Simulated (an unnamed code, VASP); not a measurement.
# TaP in two plane-wave programs, part 3 of 3

Aim: how closely do two programs agree when they are given the same cell, functional and k mesh?

VASP 6.6.1 and the unnamed code.

So far: Starting point; the unnamed code: zone-centre phonons, PBEsol; VASP: zone-centre phonons, PBEsol.

## Step 3: VASP: zone-centre phonons, PBEsol (continued)

Level of this step: PBEsol; plane waves and PAW (Ta_pv, P) (VASP).

Numbers of over 12 decimals in the logs are rounded to 6 here.

From OUTCAR (step 3):

```text
ion  position               nearest neighbor table
   1  0.749  0.749  0.000-   4 2.51   4 2.51   3 2.52   3 2.52   3 2.52   3 2.52   2 3.27   2 3.27
                             2 3.27   2 3.27
   2  0.499  0.999  0.500-   3 2.51   3 2.51   4 2.52   4 2.52   4 2.52   4 2.52   1 3.27   1 3.27
                             1 3.27   1 3.27
   3  0.167  0.167  0.000-   2 2.51   2 2.51   1 2.52   1 2.52   1 2.52   1 2.52
   4  0.917  0.417  0.500-   1 2.51   1 2.51   2 2.52   2 2.52   2 2.52   2 2.52

  LATTYP: Found a body centered tetragonal cell.
 ALAT       =     3.3111043170
 C/A-ratio  =     3.4076223969

 Subroutine GETGRP returns: Found  8 space group operations
 (whereof  4 operations were pure point group operations)

The static configuration has the point symmetry C_2v.
 The point group associated with its full space group is C_4v.

 Found    244 irreducible k-points:

   k-points           NKPTS =    244   k-points in BZ     NKDIM =    244   number of bands    NBANDS=     22

   dimension x,y,z NGX =    42 NGY =   42 NGZ =   42
   dimension x,y,z NGXF=    84 NGYF=   84 NGZF=   84

   ENCUT  =  450.0 eV  33.07 Ry    5.75 a.u.  10.56 10.56 10.56*2*pi/ulx,y,z

   NELECT =      32.0000    total number of electrons

 k-points in reciprocal lattice and weights: Automatic mesh
   0.00000000  0.00000000  0.00000000       0.000
   0.07142857  0.00000000  0.00000000       0.003
   0.14285714  0.00000000  0.00000000       0.003
   0.21428571 -0.00000000  0.00000000       0.003
   0.28571429  0.00000000  0.00000000       0.003
   0.35714286  0.00000000 -0.00000000       0.003
   0.42857143 -0.00000000  0.00000000       0.003
   0.50000000  0.00000000  0.00000000       0.001
   0.07142857  0.07142857 -0.00000000       0.003
[...]
-0.42857143 -0.42857143  0.42857143       0.001
   0.50000000  0.50000000  0.50000000       0.000

 average (electrostatic) potential at core
       1 -34.5659       2 -34.5659       3 -80.5726       4 -80.5726

  Total        0.0028608      0.0028608      0.0024671      0.0000000      0.0000000      0.0000000
  in kB        0.0741059      0.0741059      0.0639086      0.0000000      0.0000000      0.0000000
  external PRESSURE =       0.0707068 kB  Pullay stress =       0.0000000 kB

  energy-cutoff  :      450.00
  volume of cell :       61.85
      direct lattice vectors                 reciprocal lattice vectors
    -1.655552158  1.655552158  5.641496615     0.000000000  0.302014043  0.088628964
     1.655552158 -1.655552158  5.641496615     0.302014043  0.000000000  0.088628964
     1.655552158  1.655552158 -5.641496615     0.302014043  0.302014043  0.000000000

 POSITION                                       TOTAL-FORCE (eV/Angst)
 -----------------------------------------------------------------------------------
      0.00000      0.00000      8.45518        -0.000000      0.000000      0.000050
      1.65555      0.00000      5.63443         0.000000     -0.000000      0.000050
      0.00000      0.00000      1.88006        -0.000000      0.000000     -0.000050
     -0.00000      1.65555      4.70081         0.000000     -0.000000     -0.000050
 -----------------------------------------------------------------------------------
    total drift:                                0.000001      0.000001      0.000005

 Eigenvectors and eigenvalues of the dynamical matrix
 ----------------------------------------------------

   1 f  =   12.306273 THz    77.322596 2PiTHz  410.493093 cm-1    50.894634 meV
             X         Y         Z           dx          dy          dz
      0.000000  0.000000  8.455183    -0.000000    0.000000   -0.022124
      1.655552  0.000000  5.634434    -0.000000   -0.000000    0.022124
      0.000000  0.000000  1.880061    -0.000000   -0.000000   -0.706761
     -0.000000  1.655552  4.700810     0.000000    0.000000    0.706761

   2 f  =   11.226660 THz    70.539188 2PiTHz  374.481082 cm-1    46.429716 meV
             X         Y         Z           dx          dy          dz
      0.000000  0.000000  8.455183     0.106799   -0.104018   -0.000000
      1.655552  0.000000  5.634434     0.221178   -0.050227   -0.000000
      0.000000  0.000000  1.880061     0.075094    0.408076    0.000000
     -0.000000  1.655552  4.700810    -0.867709   -0.035316    0.000000

   3 f  =   11.226660 THz    70.539188 2PiTHz  374.481082 cm-1    46.429716 meV
             X         Y         Z           dx          dy          dz
      0.000000  0.000000  8.455183    -0.050227   -0.221178    0.000000
      1.655552  0.000000  5.634434    -0.104018   -0.106799    0.000000
      0.000000  0.000000  1.880061    -0.035316    0.867709   -0.000000
     -0.000000  1.655552  4.700810     0.408076   -0.075094   -0.000000

   4 f  =   11.151579 THz    70.067439 2PiTHz  371.976644 cm-1    46.119205 meV
             X         Y         Z           dx          dy          dz
      0.000000  0.000000  8.455183     0.000000   -0.000000    0.270372
      1.655552  0.000000  5.634434     0.000000   -0.000000    0.270372
      0.000000  0.000000  1.880061     0.000000    0.000000   -0.653375
     -0.000000  1.655552  4.700810    -0.000000    0.000000   -0.653375

   5 f  =   10.012365 THz    62.909545 2PiTHz  333.976548 cm-1    41.407796 meV
             X         Y         Z           dx          dy          dz
      0.000000  0.000000  8.455183    -0.374798   -0.000821   -0.000000
      1.655552  0.000000  5.634434    -0.020123   -0.015294   -0.000000
      0.000000  0.000000  1.880061     0.925542    0.001177   -0.000000
     -0.000000  1.655552  4.700810     0.028838    0.037769   -0.000000

   6 f  =   10.012365 THz    62.909545 2PiTHz  333.976548 cm-1    41.407796 meV
             X         Y         Z           dx          dy          dz
      0.000000  0.000000  8.455183     0.015294   -0.020123    0.000000
      1.655552  0.000000  5.634434     0.000821   -0.374798   -0.000000
      0.000000  0.000000  1.880061    -0.037769    0.028838    0.000000
     -0.000000  1.655552  4.700810    -0.001177    0.925542   -0.000000

   7 f  =    5.677420 THz    35.672285 2PiTHz  189.378363 cm-1    23.479914 meV
             X         Y         Z           dx          dy          dz
      0.000000  0.000000  8.455183    -0.000000   -0.000000    0.706761
      1.655552  0.000000  5.634434     0.000000    0.000000   -0.706761
      0.000000  0.000000  1.880061    -0.000000    0.000000   -0.022124
     -0.000000  1.655552  4.700810     0.000000   -0.000000    0.022124

   8 f  =    4.302047 THz    27.030560 2PiTHz  143.500852 cm-1    17.791830 meV
             X         Y         Z           dx          dy          dz
      0.000000  0.000000  8.455183    -0.003108   -0.716166   -0.000000
      1.655552  0.000000  5.634434     0.003441    0.646911    0.000000
      0.000000  0.000000  1.880061    -0.001196   -0.081384   -0.000000
     -0.000000  1.655552  4.700810     0.000391    0.248931   -0.000000

   9 f  =    4.302047 THz    27.030560 2PiTHz  143.500852 cm-1    17.791830 meV
             X         Y         Z           dx          dy          dz
      0.000000  0.000000  8.455183    -0.646911    0.003441   -0.000000
      1.655552  0.000000  5.634434     0.716166   -0.003108    0.000000
      0.000000  0.000000  1.880061    -0.248931    0.000391    0.000000
     -0.000000  1.655552  4.700810     0.081384   -0.001196    0.000000

  10 f/i=    0.000570 THz     0.003579 2PiTHz    0.019000 cm-1     0.002356 meV
             X         Y         Z           dx          dy          dz
      0.000000  0.000000  8.455183    -0.160047    0.633506   -0.000000
      1.655552  0.000000  5.634434    -0.160064    0.633439   -0.000000
      0.000000  0.000000  1.880061    -0.066227    0.262129   -0.000000
     -0.000000  1.655552  4.700810    -0.066230    0.262117   -0.000000

  11 f/i=    0.000570 THz     0.003579 2PiTHz    0.019000 cm-1     0.002356 meV
             X         Y         Z           dx          dy          dz
      0.000000  0.000000  8.455183     0.633439    0.160064   -0.000000
      1.655552  0.000000  5.634434     0.633506    0.160047   -0.000000
      0.000000  0.000000  1.880061     0.262117    0.066230   -0.000000
     -0.000000  1.655552  4.700810     0.262129    0.066227   -0.000000

  12 f/i=    0.000702 THz     0.004408 2PiTHz    0.023400 cm-1     0.002901 meV
             X         Y         Z           dx          dy          dz
      0.000000  0.000000  8.455183    -0.000000    0.000000    0.653375
      1.655552  0.000000  5.634434    -0.000000    0.000000    0.653375
      0.000000  0.000000  1.880061    -0.000000    0.000000    0.270372
     -0.000000  1.655552  4.700810    -0.000000    0.000000    0.270372

 ELASTIC MODULI CONTR FROM IONIC RELAXATION (kBar)
 Direction    XX          YY          ZZ          XY          YZ          ZX
 --------------------------------------------------------------------------------
 XX        -117.3230     43.7164     91.5107      0.0000     -0.0000     -0.0000
 YY          43.7164   -117.3230     91.5107      0.0000      0.0000      0.0000
 ZZ          91.5107     91.5107   -227.5396      0.0000     -0.0000     -0.0000
 XY           0.0000      0.0000      0.0000      0.0000      0.0000      0.0000
 YZ          -0.0000      0.0000     -0.0000      0.0000   -509.3682      0.0000
 ZX          -0.0000      0.0000     -0.0000      0.0000     -0.0000   -547.2256
 --------------------------------------------------------------------------------
```

Energies printed during the response cycles are not total energies of the cell.

## Step 4: Differences

Known differences besides the PAW data sets themselves: the data sets hold 36 valence electrons in the unnamed code (default PAW (the set named soft_2) files) and 32 in VASP; the cutoff is 420 eV in the unnamed code and 450 eV in VASP; the unnamed code makes its cores anew for this functional, VASP keeps those of its PBE data sets. Total energies have different zeros and are not compared.

The two programs side by side:

```csv
quantity,unnamed code,VASP,difference
mode 4 to 5 (cm⁻¹),143.4,143.5,-0.04 %
mode 6 (cm⁻¹),189.2,189.4,-0.11 %
mode 7 to 8 (cm⁻¹),333.1,334.0,-0.26 %
mode 9 (cm⁻¹),371.4,372.0,-0.17 %
mode 10 to 11 (cm⁻¹),373.1,374.5,-0.37 %
mode 12 (cm⁻¹),409.5,410.5,-0.25 %
```

## Step 5: Results

```
difference in mode 10 to 11 (zone-centre phonons, PBEsol) : -0.37 %
```

What this shows: The difference in mode 10 to 11 is -0.37 % (zone-centre phonons, PBEsol), within the 3 % picked in this series as the mark of a large difference. How closely two codes agree says nothing of how well the functional describes the real material.

Wall times of the underlying runs (DFPT phonons, PBEsol, TaP, 4 atoms, k-mesh 14×14×14), on shared hosts:

| program | cutoff | hardware | wall time |
| --- | --- | --- | --- |
| VASP | 450 eV | 8 MPI ranks of Intel Xeon Platinum 8488C (Sapphire Rapids) | not given |
| unnamed code | 420 eV | 4 threads of Arm Neoverse V1 | 3.5 min |

[Lines on the potential files, build, host, timing and source positions are cut from VASP's logs without a mark.]

[Logs are printed without paths, hosts, clocks, repeated set-up lines and the standing remarks that a program may print on its own settings, such as how far it seeks lower states.]

[Hosts, paths, dates, database ids (printed as entryN), source tags and the programs' standing remarks are cut or masked in the printed files.]
